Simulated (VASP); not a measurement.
# CrNi3 (Pm-3m) in VASP: further runs

CrNi3 is run at these levels: PBEsol+D3(BJ); tasks: single point.

Everything below comes from runs of VASP 6.6.1. Logs are shortened: lines on timing, memory, paths and dates and some standing lists are left out, and cuts for length are marked.

## (1) The cell of the first run

It takes space group Pm-3m (No. 221, cubic). Conventional cell: a = 3.545 Å, b = 3.545 Å, c = 3.545 Å, α = 90.00°, β = 90.00°, γ = 90.00°. Within 3.3 Å of Cr (site symmetry m-3m) lie 12 Ni at 2.51 Å. Within 3.3 Å of Ni (site symmetry 4/mmm) lie 4 Cr at 2.51 Å and 8 Ni at 2.51 Å.

## (2) Single point, PBEsol+D3(BJ), collinear spin, ferromagnetic start

File INCAR:

```
SYSTEM = CrNi3
  PREC = Accurate
  ENCUT = 520
  EDIFF = 1E-6
  ISMEAR = 1
  SIGMA = 0.25
  LREAL = .FALSE.
  LASPH = .TRUE.
  NELM = 150
  ALGO = Normal
  ISIF = 2
  LWAVE = .FALSE.
  LCHARG = .FALSE.
  ISPIN = 2
  MAGMOM = 3 1.5 1.5 1.5
  LORBIT = 11
  LMAXMIX = 4
  GGA = PS
  IVDW = 12
  NBANDS = 33
```

File KPOINTS:

```
Automatic mesh
0
Gamma
  5 5 5
  0.5 0.5 0.5
```

File POSCAR:

```
CrNi3
1.0
    3.5445650000      0.0000000000      0.0000000000
    0.0000000000      3.5445650000      0.0000000000
    0.0000000000      0.0000000000      3.5445650000
Cr Ni
1 3
Direct
    0.0000000000      0.0000000000      0.0000000000
    0.0000000000      0.5000000000      0.5000000000
    0.5000000000      0.5000000000      0.0000000000
    0.5000000000      0.0000000000      0.5000000000
```

Potentials or basis: VASP PAW PBE potentials, release 64 (Cr_pv, Ni).

Started as:

```bash
$ cat potpaw_PBE.64/Cr_pv/POTCAR potpaw_PBE.64/Ni/POTCAR > POTCAR
$ mpirun -np 1 vasp_std > vasp.out
```

OUTCAR:

```text
SYSTEM = CrNi3
   PREC = Accurate
   ENCUT = 520
   EDIFF = 1E-6
   ISMEAR = 1
   LREAL = .FALSE.
   LASPH = .TRUE.
   NELM = 150
   ISIF = 2
   ISPIN = 2
   LORBIT = 11
   GGA = PS
   IVDW = 12
 IVDW          = 12

 ion  position               nearest neighbor table
   1  0.000  0.000  0.000-   2 2.51   3 2.51   4 2.51   2 2.51   4 2.51   2 2.51   3 2.51   2 2.51
                             3 2.51   4 2.51   4 2.51   3 2.51
   2  0.000  0.500  0.500-   1 2.51   3 2.51   4 2.51   1 2.51   3 2.51   1 2.51   4 2.51   1 2.51
                             3 2.51   4 2.51   3 2.51   4 2.51
   3  0.500  0.500  0.000-   1 2.51   2 2.51   4 2.51   2 2.51   4 2.51   1 2.51   4 2.51   4 2.51
                             1 2.51   2 2.51   2 2.51   1 2.51
   4  0.500  0.000  0.500-   1 2.51   2 2.51   3 2.51   1 2.51   3 2.51   2 2.51   3 2.51   3 2.51
                             1 2.51   2 2.51   1 2.51   2 2.51

  LATTYP: Found a simple cubic cell.
 ALAT       =     3.5445650000

  Lattice vectors:

 A1 = (   3.5445650000,   0.0000000000,   0.0000000000)
 A2 = (   0.0000000000,   3.5445650000,   0.0000000000)
 A3 = (   0.0000000000,   0.0000000000,   3.5445650000)

Analysis of symmetry for initial positions (statically):
=====================================================================
 Subroutine PRICEL returns:
 Original cell was already a primitive cell.

 Routine SETGRP: Setting up the symmetry group for a
 simple cubic supercell.

 Subroutine GETGRP returns: Found 48 space group operations
 (whereof 48 operations were pure point group operations)
 out of a pool of 48 trial point group operations.

The static configuration has the point symmetry O_h .

Analysis of symmetry for dynamics (positions and initial velocities):
=====================================================================
 Subroutine PRICEL returns:
 Original cell was already a primitive cell.

 Routine SETGRP: Setting up the symmetry group for a
 simple cubic supercell.

 Subroutine GETGRP returns: Found 48 space group operations
 (whereof 48 operations were pure point group operations)
 out of a pool of 48 trial point group operations.

The dynamic configuration has the point symmetry O_h .

Analysis of structural, dynamic, and magnetic symmetry:
=====================================================================
 Subroutine PRICEL returns:
 Original cell was already a primitive cell.

 Routine SETGRP: Setting up the symmetry group for a
 simple cubic supercell.

 Subroutine GETGRP returns: Found 48 space group operations
 (whereof 48 operations were pure point group operations)
 out of a pool of 48 trial point group operations.

The overall configuration has the point symmetry O_h .

 Subroutine INISYM returns: Found 48 space group operations
 (whereof 48 operations are pure point group operations),
 and found     1 'primitive' translations

----------------------------------------------------------------------------------------

                                     Primitive cell

  volume of cell :      44.5337

  direct lattice vectors                    reciprocal lattice vectors
     3.544565000  0.000000000  0.000000000     0.282122066  0.000000000  0.000000000
     0.000000000  3.544565000  0.000000000     0.000000000  0.282122066  0.000000000
     0.000000000  0.000000000  3.544565000     0.000000000  0.000000000  0.282122066

  length of vectors
     3.544565000  3.544565000  3.544565000     0.282122066  0.282122066  0.282122066

  position of ions in fractional coordinates (direct lattice)
     0.000000000  0.000000000  0.000000000
     0.000000000  0.500000000  0.500000000
     0.500000000  0.500000000  0.000000000
     0.500000000  0.000000000  0.500000000

  ion indices of the primitive-cell ions
   primitive index   ion index
                 1           1
                 2           2
                 3           3
                 4           4

----------------------------------------------------------------------------------------

 KPOINTS: Automatic mesh

Automatic generation of k-mesh.
 Grid dimensions read from file:
 generate k-points for:    5    5    5

 Generating k-lattice:

[... 21 lines left out ...]
  0.300000  0.300000  0.100000     24.000000
  0.500000  0.300000  0.100000     24.000000
  0.500000  0.500000  0.100000      6.000000
  0.300000  0.300000  0.300000      8.000000
  0.500000  0.300000  0.300000     12.000000
  0.500000  0.500000  0.300000      6.000000
  0.500000  0.500000  0.500000      1.000000
   k-points           NKPTS =     10   k-points in BZ     NKDIM =     10   number of bands    NBANDS=     33
   number of dos      NEDOS =    301   number of ions     NIONS =      4
   total plane-waves  NPLWV =  21952
   dimension x,y,z NGX =    28 NGY =   28 NGZ =   28
   dimension x,y,z NGXF=    56 NGYF=   56 NGZF=   56
   ions per type =               1   3
   NGX,Y,Z   is equivalent  to a cutoff of  13.13, 13.13, 13.13 a.u.
   NGXF,Y,Z  is equivalent  to a cutoff of  26.26, 26.26, 26.26 a.u.
 SYSTEM =  CrNi3
   PREC   = accura    normal or accurate (medium, high low for compatibility)
   ISTART =      0    job   : 0-new  1-cont  2-samecut
   ICHARG =      2    charge: 1-file 2-atom 10-const
   ISPIN  =      2    spin polarized calculation?
   LNONCOLLINEAR =      F non collinear calculations
   LSORBIT =      F    spin-orbit coupling
   LASPH  =      T    aspherical Exc in radial PAW
   ENCUT  =  520.0 eV  38.22 Ry    6.18 a.u.   6.59  6.59  6.59*2*pi/ulx,y,z
   NELM   =    150;   NELMIN=  2; NELMDL= -5     # of ELM steps
   EDIFF  = 0.1E-05   stopping-criterion for ELM
   LREAL  =      F    real-space projection
   EDIFFG = 0.1E-04   stopping-criterion for IOM
   NSW    =      0    number of steps for IOM
   IBRION =     -1    ionic relax: 0-MD 1-quasi-New 2-CG
   NFREE  =      0    steps in history (QN), initial steepest desc. (CG)
   ISIF   =      2    stress and relaxation
   ISYM   =      2    0-nonsym 1-usesym 2-fastsym
   POTIM  = 0.5000    time-step for ionic-motion
   TEBEG  =    0.0;   TEEND  =   0.0 temperature during run
   PSTRESS=    0.0 pullay stress
   NELECT =      42.0000    total number of electrons
   NUPDOWN=      -1.0000    fix difference up-down
   EMIN   =  10.00;   EMAX   =-10.00  energy-range for DOS
   EFERMI =   0.00;   METHOD = LEGACY
   ISMEAR =     1;   SIGMA  =   0.25  broadening in eV -4-tet -1-fermi 0-gaus
   EFERMI_NEDOS =   21; number of points for ismear=-14 and -15
   IALGO  =     38    algorithm
   IMIX   =      4    mixing-type and parameters
     AMIX     =   0.40;   BMIX     =  1.00
     AMIX_MAG =   1.60;   BMIX_MAG =  1.00
  volume/ion in A,a.u.               =      11.13        75.13
  Fermi-wavevector in a.u.,A,eV,Ry     =   1.605443  3.033848 35.068313  2.577448
  Thomas-Fermi vector in A             =   2.701789
   LORBIT       =     11    0 simple, 1 ext, 2 COOP (PROOUT), +10 PAW based schemes
   GGA     = PS    functional components
   LHFCALC =     F    Hartree Fock is set to
   AEXX    =    0.0000 exact exchange contribution
   IVDW    =    12    specifies the selected vdW correction
   LEPSILON=     F    determine dielectric tensor
   LRPA    =     F    only Hartree local field effects (RPA)
 spin polarized calculation
 Methfessel and Paxton  Order N= 1 SIGMA  =   0.25
  energy-cutoff  :      520.00
  volume of cell :       44.53
 maximum number of plane-waves:      1213
 NGX is ok and might be reduce to    28
   NGX = 13   NGY = 13   NGZ = 13

 number of electron      41.9999981 magnetization       2.0893112

 Free energy of the ion-electron system (eV)
  ---------------------------------------------------
  ext. energy  EPLUGINS =         0.00000000
  ---------------------------------------------------
  free energy    TOTEN  =       -28.60727894 eV

  energy without entropy =      -28.63287405  energy(sigma->0) =      -28.61581064

 E-fermi :   9.5951     XC(G=0): -13.4790

 val. band max:        9.5937261854   @ k =   0.5000   0.5000   0.5000
 cond. band min:       9.6459006976   @ k =   0.5000   0.5000   0.3000
 fundamental gap:      0.0521745122
 Fermi energy:         9.5951153018

 spin component 1

 k-point     1 :       0.1000    0.1000    0.1000
  band No.  band energies     occupation
      1     -34.3185      1.00000
      2     -34.3177      1.00000
      3     -34.3177      1.00000
      4       1.0754      1.00000
      5       4.8653      1.00000
      6       4.8653      1.00000
[... 349 lines left out ...]
     32      16.8279      0.00000
     33      30.4399      0.00000
 Fermi energy:         9.5951153018

 spin component 2

 k-point     1 :       0.1000    0.1000    0.1000
  band No.  band energies     occupation
      1     -32.1460      1.00000
      2     -32.1451      1.00000
      3     -32.1451      1.00000
      4       1.2395      1.00000
      5       5.3308      1.00000
      6       5.3308      1.00000
[... 349 lines left out ...]
     32      18.4709      0.00000
     33      30.6205      0.00000

------------------------ aborting loop because EDIFF is reached ----------------------------------------

 Edisp (eV)   -1.69673

 E8    (eV) :    -1.1181

  FORCE on cell =-STRESS in cart. coord.  units (eV):
  Direction    XX          YY          ZZ          XY          YZ          ZX
  --------------------------------------------------------------------------------------
  -------------------------------------------------------------------------------------
  Total      -4.10260    -4.10260    -4.10260     0.00000     0.00000    -0.00000
  in kB    -147.59827  -147.59827  -147.59827     0.00000     0.00000    -0.00000
  external pressure =     -147.60 kB  Pullay stress =        0.00 kB

 VOLUME and BASIS-vectors are now :
 -----------------------------------------------------------------------------
  energy-cutoff  :      520.00
  volume of cell :       44.53
      direct lattice vectors                 reciprocal lattice vectors
     3.544565000  0.000000000  0.000000000     0.282122066  0.000000000  0.000000000
     0.000000000  3.544565000  0.000000000     0.000000000  0.282122066  0.000000000
     0.000000000  0.000000000  3.544565000     0.000000000  0.000000000  0.282122066

 POSITION                                       TOTAL-FORCE (eV/Angst)
 -----------------------------------------------------------------------------------
      0.00000      0.00000      0.00000         0.000000      0.000000      0.000000
      0.00000      1.77228      1.77228         0.000000      0.000000      0.000000
      1.77228      1.77228      0.00000         0.000000      0.000000      0.000000
      1.77228      0.00000      1.77228         0.000000      0.000000      0.000000
 -----------------------------------------------------------------------------------
    total drift:                                0.000000      0.000000      0.000000

  FREE ENERGIE OF THE ION-ELECTRON SYSTEM (eV)
  ---------------------------------------------------
  free  energy   TOTEN  =       -30.3040052163 eV

  energy  without entropy=      -30.3296003235  energy(sigma->0) =      -30.31253692

 total charge

# of ion       s       p       d       tot
------------------------------------------
    1        0.383   6.316   4.098  10.797
    2        0.521   0.536   8.332   9.390
    3        0.521   0.536   8.332   9.390
    4        0.521   0.536   8.332   9.390
--------------------------------------------------
tot          1.947   7.925  29.094  38.967

 magnetization (x)

# of ion       s       p       d       tot
------------------------------------------
    1        0.013   0.029   2.118   2.159
    2       -0.011   0.000  -0.040  -0.050
    3       -0.011   0.000  -0.040  -0.050
    4       -0.011   0.000  -0.040  -0.050
--------------------------------------------------
tot         -0.019   0.030   1.997   2.007
```

Run time: 30 s. Hardware: 1 thread of Intel Xeon 6975P-C (Granite Rapids), shared host; peak memory 0.18 GiB.

What came out:

- Free energy: -30.3040 eV
- Pressure: -14.8 GPa
- Net moment: 2.09 μB per cell
- Site moments: Cr +2.16; Ni -0.05 μB
- Valence electrons inside the program's atomic spheres: Cr 10.80; Ni 9.39
- Dispersion energy per atom: -0.424 eV

Levels at points of the mesh, in eV from the Fermi level:
Spin up:
| k point | band 19 | band 20 | band 21 | band 22 | band 23 | band 24 | band 25 | band 26 |
| --- | --- | --- | --- | --- | --- | --- | --- | --- |
| (0.50, 0.50, 0.50) | -0.36 | -0.25 | -0.25 | -0.25 | 0.37 | 0.37 | 0.37 | 0.39 |
Spin down:
```
           k point  band 16  band 17  band 18  band 19  band 20  band 21  band 22  band 23  band 24  band 25
(0.50, 0.50, 0.50)    -0.45    -0.31    -0.31    -0.31     0.00     0.00     0.00     1.21     1.21     1.21
```

Caveat: three body term missing; the PAW data sets were made with another functional, which shifts forces and pressure a little; pairwise dispersion overbinds metals, which lowers pressure and volume.

## (3) Single point, PBEsol+D3(BJ), collinear spin, ferromagnetic start

File INCAR:

```
SYSTEM = CrNi3
ALGO     = Normal         ! electronic algorithm
EDIFF    = 1E-6           ! SCF threshold, eV
ENCUT    = 520            ! plane-wave cutoff, eV
GGA      = PS             ! functional
ISIF     = 2              ! what is computed and relaxed
ISMEAR   = 1              ! smearing method
ISPIN    = 2              ! spin polarisation
IVDW     = 12             ! dispersion correction
LASPH    = .True.         ! aspherical terms in the spheres
LCHARG   = .True.         ! write CHGCAR
LELF     = .True.         ! ELF
LMAXMIX  = 4              ! l up to which the mixer works
LORBIT   = 11             ! projections on sites
LREAL    = .False.        ! projectors in reciprocal space
LVHAR    = .True.       
LWAVE    = .False.        ! write WAVECAR
MAGMOM   = 3 1.5 1.5 1.5  ! initial moments
NBANDS   = 33             ! bands
NELM     = 150            ! most SCF steps
PREC     = Accurate       ! precision mode
SIGMA    = 0.15           ! smearing width, eV
```

KPOINTS is that of step 2.

POSCAR is that of step 2.

Potentials or basis: VASP PAW PBE potentials, release 64 (Cr_pv, Ni).

Started as:

```bash
$ cat potpaw_PBE.64/Cr_pv/POTCAR potpaw_PBE.64/Ni/POTCAR > POTCAR
$ mpirun -np 1 vasp_std > vasp.out
```

Run time: 27 s. Hardware: 1 thread of Intel Xeon 6975P-C (Granite Rapids), shared host; peak memory 0.19 GiB.

The run converged. Its results:

| Property | Result |
| --- | --- |
| Free energy | -30.3127 eV |
| Pressure | -14.8 GPa |
| Net moment | 2.10 μB per cell |
| Site moments | Cr +2.15; Ni -0.04 μB |
| Valence electrons inside the program's atomic spheres | Cr 10.80; Ni 9.39 |
| Dispersion energy per atom | -0.424 eV |

Levels at points of the mesh, in eV from the Fermi level:
Spin up:
| k point | band 18 | band 19 | band 20 | band 21 | band 22 | band 23 | band 24 | band 25 | band 26 | band 27 |
| --- | --- | --- | --- | --- | --- | --- | --- | --- | --- | --- |
| (0.50, 0.50, 0.50) | -0.39 | -0.39 | -0.27 | -0.27 | -0.27 | 0.33 | 0.33 | 0.33 | 0.36 | 0.36 |
Spin down:
| k point | band 16 | band 17 | band 18 | band 19 | band 20 | band 21 | band 22 | band 23 | band 24 | band 25 |
| --- | --- | --- | --- | --- | --- | --- | --- | --- | --- | --- |
| (0.50, 0.50, 0.50) | -0.48 | -0.33 | -0.33 | -0.33 | -0.03 | -0.03 | -0.03 | 1.18 | 1.18 | 1.18 |

Caveat: three body term missing; the PAW data sets were made with another functional, which shifts forces and pressure a little; pairwise dispersion overbinds metals, which lowers pressure and volume.

## (4) Single point, PBEsol+D3(BJ), collinear spin, ferromagnetic start

File INCAR:

```
PREC     = Accurate       # precision mode
ENCUT    = 520            # plane-wave cutoff, eV
EDIFF    = 1E-7           # SCF threshold, eV
ISMEAR   = 1              # smearing method
SIGMA    = 0.1            # smearing width, eV
LREAL    = F              # projectors in reciprocal space
LASPH    = T              # aspherical terms in the spheres
NELM     = 150            # most SCF steps
ALGO     = Normal         # electronic algorithm
ISIF     = 2              # what is computed and relaxed
LWAVE    = F              # write WAVECAR
LCHARG   = F              # write CHGCAR
ISPIN    = 2              # spin polarisation
MAGMOM   = 3 1.5 1.5 1.5  # initial moments
LORBIT   = 11             # projections on sites
LMAXMIX  = 4              # l up to which the mixer works
GGA      = PS             # functional
IVDW     = 12             # dispersion correction
NBANDS   = 33             # bands
```

KPOINTS is that of step 3.

POSCAR is that of step 3.

Started as:

```bash
$ cat potpaw_PBE.64/Cr_pv/POTCAR potpaw_PBE.64/Ni/POTCAR > POTCAR
$ mpirun -np 1 vasp_std > vasp.out
```

Wall time 29 s (1 thread of Intel Xeon 6975P-C (Granite Rapids), shared host); peak memory 0.19 GiB.

Results (log left out):

- Free energy: -30.3140 eV
- Pressure: -14.8 GPa
- Net moment: 2.10 μB per cell
- Site moments: Cr +2.14; Ni -0.04 μB
- Valence electrons inside the program's atomic spheres: Cr 10.80; Ni 9.39
- Dispersion energy per atom: -0.424 eV

Levels at points of the mesh, in eV from the Fermi level:
Spin up:
| k point | band 20 | band 21 | band 22 | band 23 | band 24 | band 25 |
| --- | --- | --- | --- | --- | --- | --- |
| (0.50, 0.50, 0.50) | -0.29 | -0.29 | -0.29 | 0.31 | 0.31 | 0.31 |
Spin down:
```csv
k point,band 16,band 17,band 18,band 19,band 20,band 21,band 22,band 23,band 24,band 25
"(0.50, 0.50, 0.50)",-0.49,-0.35,-0.35,-0.35,-0.05,-0.05,-0.05,1.16,1.16,1.16
```

Caveat: three body term missing; the PAW data sets were made with another functional, which shifts forces and pressure a little; pairwise dispersion overbinds metals, which lowers pressure and volume.

## (5) Single point, PBEsol+D3(BJ), collinear spin, ferromagnetic start

File INCAR:

```
SYSTEM = CrNi3
PREC = Accurate
ENCUT = 520
EDIFF = 1E-6
ISMEAR = 1
SIGMA = 0.05
LREAL = .FALSE.
LASPH = .TRUE.
NELM = 150
ALGO = Normal
ISIF = 2
LWAVE = .FALSE.
LCHARG = .TRUE.
ISPIN = 2
MAGMOM = 3 1.5 1.5 1.5
LORBIT = 11
LMAXMIX = 4
GGA = PS
IVDW = 12
LELF = .TRUE.
LVHAR = .TRUE.
NBANDS = 33
```

KPOINTS is that of step 4.

POSCAR is that of step 4.

Started as:

```bash
$ cat potpaw_PBE.64/Cr_pv/POTCAR potpaw_PBE.64/Ni/POTCAR > POTCAR
$ mpirun -np 1 vasp_std > vasp.out
```

Wall time 26 s (1 thread of Intel Xeon 6975P-C (Granite Rapids), shared host); peak memory 0.18 GiB.

It converged, with:

```
Free energy                                           : -30.3137 eV
Pressure                                              : -14.8 GPa
Net moment                                            : 2.09 μB per cell
Site moments                                          : Cr +2.14; Ni -0.04 μB
Valence electrons inside the program's atomic spheres : Cr 10.79; Ni 9.39
Dispersion energy per atom                            : -0.424 eV
```

Levels at points of the mesh, in eV from the Fermi level:
Spin up:
```tsv
k point	band 19	band 20	band 21	band 22	band 23	band 24	band 25	band 26
(0.50, 0.50, 0.50)	-0.42	-0.29	-0.29	-0.29	0.31	0.31	0.31	0.34
```
Spin down:
| k point | band 17 | band 18 | band 19 | band 20 | band 21 | band 22 | band 23 | band 24 |
| --- | --- | --- | --- | --- | --- | --- | --- | --- |
| (0.50, 0.50, 0.50) | -0.35 | -0.35 | -0.35 | -0.05 | -0.05 | -0.05 | 1.15 | 1.15 |

Caveat: three body term missing; the PAW data sets were made with another functional, which shifts forces and pressure a little; pairwise dispersion overbinds metals, which lowers pressure and volume.

[end of part 1 of 2]
